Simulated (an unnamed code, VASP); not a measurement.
# Cross-check of Ca8F15 (F centre in CaF2) between VASP and the unnamed code

One calculation is typed for both programs; each brings its own data sets and cutoff. How far apart do they land? The cell is taken from a series of runs on this material, whose earlier steps may have relaxed or scaled it; both programs get it as it stands.

Program: the unnamed code. Level of theory: plane waves, with VASP 6.6.1 beside it; single point at PBE. Results are calculated unless marked as measured.

**1. The starting structure**

The cell holds 23 atoms: 8 Ca and 15 F. Cell: a = 7.793 Å, b = 7.793 Å, c = 7.793 Å, α = 60.0°, β = 60.0°, γ = 60.0°. It derives from CaF2 (CaF2 (Fm-3m)). Nearest the centre at fractional (0.375, 0.375, 0.375): Ca4 at 2.42 Å, Ca8 at 2.42 Å, Ca6 at 2.42 Å, Ca7 at 2.42 Å, F14 at 2.72 Å, F18 at 2.72 Å, F20 at 2.72 Å, F12 at 2.72 Å.

**2. The unnamed code: single point, PBE**

The unnamed code runs on its default PAW (the set named soft_2) files.

A single point gives forces, pressure and levels at one fixed geometry, so differences don't come from the geometry; what else differs is listed under the comparison.

input.yaml

```yaml
crystal:
  lattice:
    - [0.0, 5.51043522, 5.51043522]
    - [5.51043522, 0.0, 5.51043522]
    - [5.51043522, 5.51043522, 0.0]
  atoms:
    - { symbol: Ca, position: [0.00049599, 0.00049599, 0.00049599] }
    - { symbol: F, position: [0.125, 0.125, 0.125] }
    - { symbol: Ca, position: [0.00049599, 0.00049599, 0.498512029] }
    - { symbol: F, position: [0.128330268, 0.128330268, 0.621669732] }
    - { symbol: F, position: [0.375304471, 0.375304471, 0.874695529] }
    - { symbol: Ca, position: [0.00049599, 0.498512029, 0.00049599] }
    - { symbol: F, position: [0.128330268, 0.621669732, 0.128330268] }
    - { symbol: F, position: [0.375304471, 0.874695529, 0.375304471] }
    - { symbol: Ca, position: [-0.005230557, 0.501743519, 0.501743519] }
    - { symbol: F, position: [0.128330268, 0.621669732, 0.621669732] }
    - { symbol: F, position: [0.375304471, 0.874695529, 0.874695529] }
    - { symbol: Ca, position: [0.498512029, 0.00049599, 0.00049599] }
    - { symbol: F, position: [0.621669732, 0.128330268, 0.128330268] }
    - { symbol: F, position: [0.874695529, 0.375304471, 0.375304471] }
    - { symbol: Ca, position: [0.501743519, -0.005230557, 0.501743519] }
    - { symbol: F, position: [0.621669732, 0.128330268, 0.621669732] }
    - { symbol: F, position: [0.874695529, 0.375304471, 0.874695529] }
    - { symbol: Ca, position: [0.501743519, 0.501743519, -0.005230557] }
    - { symbol: F, position: [0.621669732, 0.621669732, 0.128330268] }
    - { symbol: F, position: [0.874695529, 0.874695529, 0.375304471] }
    - { symbol: Ca, position: [0.501743519, 0.501743519, 0.501743519] }
    - { symbol: F, position: [0.625, 0.625, 0.625] }
    - { symbol: F, position: [0.875, 0.875, 0.875] }
basis:
  ecutwfc: 420
  xc_grid: 2
hamiltonian:
  xc: pbe
kpoints:
  mp_grid: { grid: [1, 1, 1] }
magnetization:
  spin_polarized: true
  initial_magnetization: 1
  spin_locking: { lock_magnetization: hard }
scf:
  occupations: { method: fermi_dirac, width: 0.01 }
  max_iter: 120
  n_extra_bands: 30
  lower_state_search: "off"
output:
  forces: true
  eigenvalues: true
  eigenstates: { localisation: true }
checkpoint:
  read: "../relax.run"
  write: "../ground_geo.run"
  compress: false
  write_wavefunctions: true
  write_every: 100000
```

Command:

```sh
> dft run input.yaml --threads 2 --pin off --max-ram 3768MiB --backend cpu --events-out ev --progress --plain --runs-dir out
```

Numbers of over 12 decimals in the logs are rounded to 6 here.

The log of the run:

```text
scf.n_extra_bands = 30 over 93 filled bands (N_el = 185.0): the run solves 123 bands
Engine: dft, x86_64-unknown-linux-gnu
Pseudopotentials: kind: paw
Pseudopotential: Ca, paw, valence charge 10, recommended cutoff 420 eV (normal), Ca.paw
Pseudopotential: F, paw, valence charge 7, recommended cutoff 420 eV (normal), F.paw
Functional definition: PBE
  parameter kappa = 0.804
  parameter beta = 0.066725
  exchange = pbe_x(kappa = kappa, mu = beta*pi^2/3)
  correlation = pbe_c(beta = beta)
Crystal: 23 atoms, lattice volume = 334.648 Å³
Basis set: ecut = 420 eV, 6567 PW (Γ), exchange–correlation on 108×108×108 points (8 copies of the dense FFT grid, shifted against one another)
Bands: 123, of which v1, the nominal top of the filled ones, is band 93 counted from 1 (92 counted from 0)
Symmetry: 24 space group operations
Space group: F-43m (ITA 216), of the structure as read, at distance tolerance 6.9e-5 Å
Magnetic group: BNS 216.74 (UNI 1576), of the structure as read, at distance tolerance 6.9e-5 Å
k-points: 1
Non-local potential: Ca, projectors of the file, l = 0: 3, l = 1: 2, l = 2: 2
Non-local potential: F, projectors of the file, l = 0: 2, l = 1: 2, l = 2: 1
PAW form: soft (Blöchl's): semilocal exchange-correlation on the pseudo side does not see the compensation charge
PAW one-centre angular grid: Ca, 110 points (default); XC on 64 Gauss nodes
PAW one-centre angular grid: F, 110 points (default); XC on 64 Gauss nodes
Initial density: read from a saved state, or passed on in memory by an earlier SCF of this step, an earlier step, the calling program or the single point that the run made first
Starting moments: Σ|m| = 1 μB on 23 of 23 sites; this step starts from the density that it was given
Initial wavefunctions: those read from a saved state, or passed on in memory by an earlier step or the calling program
Functional: x = pbe(κ = 0.804, μ = 0.219515), c = pbe(β = 0.066725)
iter 1 solved again at ethr=7.42e-12 eV; its pass at ethr=3.10e-3 eV (dr2=1.37e-8 eV) is discarded
SCF iter   1: F=—  HF=-26706.346738 eV  |F-HF|=—  |Δ(HF+E_count)|=         —  Δρ=8.25e-7 (↑8.09e-7 ↓8.25e-7)  dr2=1.37e-8  dr2_m=7.01e-11  M=1.000 μB ∫|m|=1.012 μB  β_m=0.30  ethr=7.42e-12  ⟨swp⟩=17.0  Hψ=1969  notcnv=0  defer=10
preconditioner: auto → Resta (q_TF=auto, 2.472 Å⁻¹)  ε∞=3.1  [insulator: Δε(μ)=2.529 eV  Ē_g=18.188 eV  σ=0.010 eV  W_gap=1.00  n_scr=64 (ndim 8)  ℏωp=26.4 eV  f_vac=0.109  D(μ)=0.00/eV (n_scr^D=0)  ε∞_Penn≈3.1]
spin=Collinear: Resta preconditioning applied to the charge; magnetization (m = ρ↑ − ρ↓) channel mixes plain (no charge-response kernel on spin).
SCF iter   2: F=-26706.346738 eV  HF=-26706.346738 eV  |F-HF|=1.17e-8  |Δ(HF+E_count)|=   5.29e-9  Δρ=5.92e-7 (↑5.92e-7 ↓5.51e-7)  dr2=8.52e-9  dr2_m=4.36e-11  M=1.000 μB ∫|m|=1.012 μB  ethr=7.41e-12  ⟨swp⟩=20.0  Hψ=1026  notcnv=0
SCF 1 converged in 2 iterations: F = -26706.346738 eV  dr2 = 8.52e-9
  greatest PAW one-centre occupation: 0.996 electrons in one spin orbital (limit 2), on the Ca atom at site 20 (counted from 0), in its partial waves of l = 0
SCF converged after 2 iterations
Magnetization: 1.0000 μB (93.0000 up, 92.0000 down)
Absolute magnetization: 1.0143 μB (∫|ρ↑−ρ↓|, with the PAW one-centre terms)
Spin contamination: 0.0005 ħ² per cell (⟨S²⟩ above its minimum at these occupations)
Per-site moments (μB) at R_I (Å): [(0.00177329, 0.980356), (0.00154547, 0.980356), (0.00177329, 0.980356), (0.00936071, 0.980423), (0.00138949, 0.978957), (0.00177329, 0.980356), (0.00936071, 0.980423), (0.00138949, 0.978957), (0.025803, 0.970533), (0.00936071, 0.980423), (0.00138949, 0.978957), (0.00177329, 0.980356), (0.00936071, 0.980423), (0.00138949, 0.978957), (0.025803, 0.970533), (0.00936071, 0.980423), (0.00138949, 0.978957), (0.025803, 0.970533), (0.00936071, 0.980423), (0.00138949, 0.978957), (0.025803, 0.970533), (0.00455986, 0.970533), (0.00190592, 0.988167)]
Free energy (F): -26706.346738 eV
Harris-Foulkes:  -26706.346738 eV  (|F-HF|=1.17e-8)
Internal energy: -26706.346738 eV  (E = F + TS)
E sigma→0 (E₀):  -26706.346738 eV
Fermi energy:    8.571957 (↑ 9.386059, ↓ 5.909184) eV
--- Per-component energies (eV) ---
  E_band       = -1557.670731
  E_kinetic    = 5337.204575
  E_local      = -14417.195966  (includes V_loc(G=0)·N_el)
  E_nonlocal   = 1606.761031
  E_hartree    = 5172.805007
  E_xc         = -2309.574294
  E_vxc        = -2922.569284  (∫ρ·V_xc dr)
  E_paw        = -9874.978996  (= ΣΔE_a)
  E_vpaw       = -1507.511128  (= ΣTr[D̂ρ^β])
  E_aug_tail   = 0.030691  (compensation charges beyond the density's cutoff)
  E_ewald      = -12221.398786
  E_smearing   = -0.000000  (= −TS)
  E_closure    = 0.000000  (closes the sum)
  Σ components = -26706.346738   (vs F -26706.346738, Δ=0.00e0)
--- Forces (eV/Å), atoms counted from 1 ---
  atom   1  Ca     0.00691820     0.00691820     0.00691820
  atom   2  F     -0.00000000     0.00000000     0.00000000
  atom   3  Ca    -0.00691820    -0.00691820     0.00691820
  atom   4  F     -0.00000000     0.00000000     0.01663186
  atom   5  F      0.00000000     0.00000000    -0.00848008
  atom   6  Ca    -0.00691820     0.00691820    -0.00691820
  atom   7  F     -0.00000000     0.01663186     0.00000000
  atom   8  F      0.00000000    -0.00848008    -0.00000000
  atom   9  Ca    -0.01898648     0.01898648     0.01898648
  atom  10  F     -0.01663186     0.00000000     0.00000000
  atom  11  F      0.00848008     0.00000000     0.00000000
  atom  12  Ca     0.00691820    -0.00691820    -0.00691820
  atom  13  F      0.01663186    -0.00000000     0.00000000
  atom  14  F     -0.00848008    -0.00000000    -0.00000000
  atom  15  Ca     0.01898648    -0.01898648     0.01898648
  atom  16  F     -0.00000000    -0.01663186    -0.00000000
  atom  17  F      0.00000000     0.00848008    -0.00000000
  atom  18  Ca     0.01898648     0.01898648    -0.01898648
  atom  19  F     -0.00000000     0.00000000    -0.01663186
  atom  20  F      0.00000000    -0.00000000     0.00848008
  atom  21  Ca    -0.01898648    -0.01898648    -0.01898648
  atom  22  F     -0.00000000    -0.00000000     0.00000000
  atom  23  F     -0.00000000     0.00000000     0.00000000
  max |Σ_I F_I| component: 2.08e-17 eV/Å
--- Band table (eV) ---
  k-point 0 ↑: bands = [... 89 lower, 2.7837, 2.7837, 2.7837, 8.1283, 10.6571, 10.6571, 10.6571, 10.6597, ... 26 higher]
  k-point 0 ↓: bands = [... 89 lower, 2.7918, 2.7918, 2.7918, 9.0156, 10.7563, 10.7563, 10.7563, 10.9585, ... 26 higher]
```

Elapsed: 2.4 s, on 2 threads of Intel Xeon Platinum 8375C at 2.90GHz (Ice Lake), shared host; peak memory 0.59 GiB.

(Continued in part 2 of 2.)

[Lines on the potential files, build, host, timing and source positions are cut from VASP's logs without a mark.]

[Logs are printed without paths, hosts, clocks, repeated set-up lines and the standing remarks that a program may print on its own settings, such as how far it seeks lower states.]

[Hosts, paths, dates, database ids (printed as entryN), source tags and the programs' standing remarks are cut or masked in the printed files.]
